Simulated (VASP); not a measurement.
A run of VASP 6.6.1:

INCAR

```
PREC     = Accurate       # precision mode
ENCUT    = 600            # plane-wave cutoff, eV
EDIFF    = 1E-7           # SCF threshold, eV
ISMEAR   = 1              # smearing method
SIGMA    = 0.1            # smearing width, eV
LREAL    = F              # projectors in reciprocal space
LASPH    = T              # aspherical terms in the spheres
NELM     = 80             # most SCF steps
ALGO     = Normal         # electronic algorithm
ISIF     = 3              # what is computed and relaxed
LWAVE    = F              # write WAVECAR
LCHARG   = F              # write CHGCAR
GGA      = PS             # functional
IBRION   = 2              # ionic algorithm
NSW      = 90             # ionic steps
EDIFFG   = -0.005         # ionic threshold
KPAR     = 4
```

File KPOINTS:

```
Automatic mesh
0
Gamma
  12 12 7
```

POSCAR

```
TePd                                    
1.0
    4.1596364961      0.0000000000      0.0000000000
   -2.0798182480      3.6023508761      0.0000000000
    0.0000000000      0.0000000000      5.6077581341
  Te              Pd            
     2     2
Direct
     0.3333333332999970    0.6666666667000030    0.2500000000000000
     0.6666666667000030    0.3333333332999970    0.7500000000000000
     0.0000000000000000    0.0000000000000000    0.0000000000000000
     0.0000000000000000    0.0000000000000000    0.5000000000000000
```

Potentials or basis: VASP PAW PBE potentials, release 64 (Te, Pd).

Run with:

```console
$ cat potpaw_PBE.64/Te/POTCAR potpaw_PBE.64/Pd/POTCAR > POTCAR
$ mpirun -np 4 vasp_std > vasp.out
```

Hardware: 4 MPI ranks on Intel(R) Xeon(R) Platinum 8559C (Emerald Rapids) (shared host).

Problem. Estimate the wall time of this run.

Solution. It took 59 s on 4 MPI ranks on Intel(R) Xeon(R) Platinum 8559C (Emerald Rapids) (shared host), peak memory 0.33 GiB a rank. Counts: scf iterations 30, k points 76, ion steps 4.
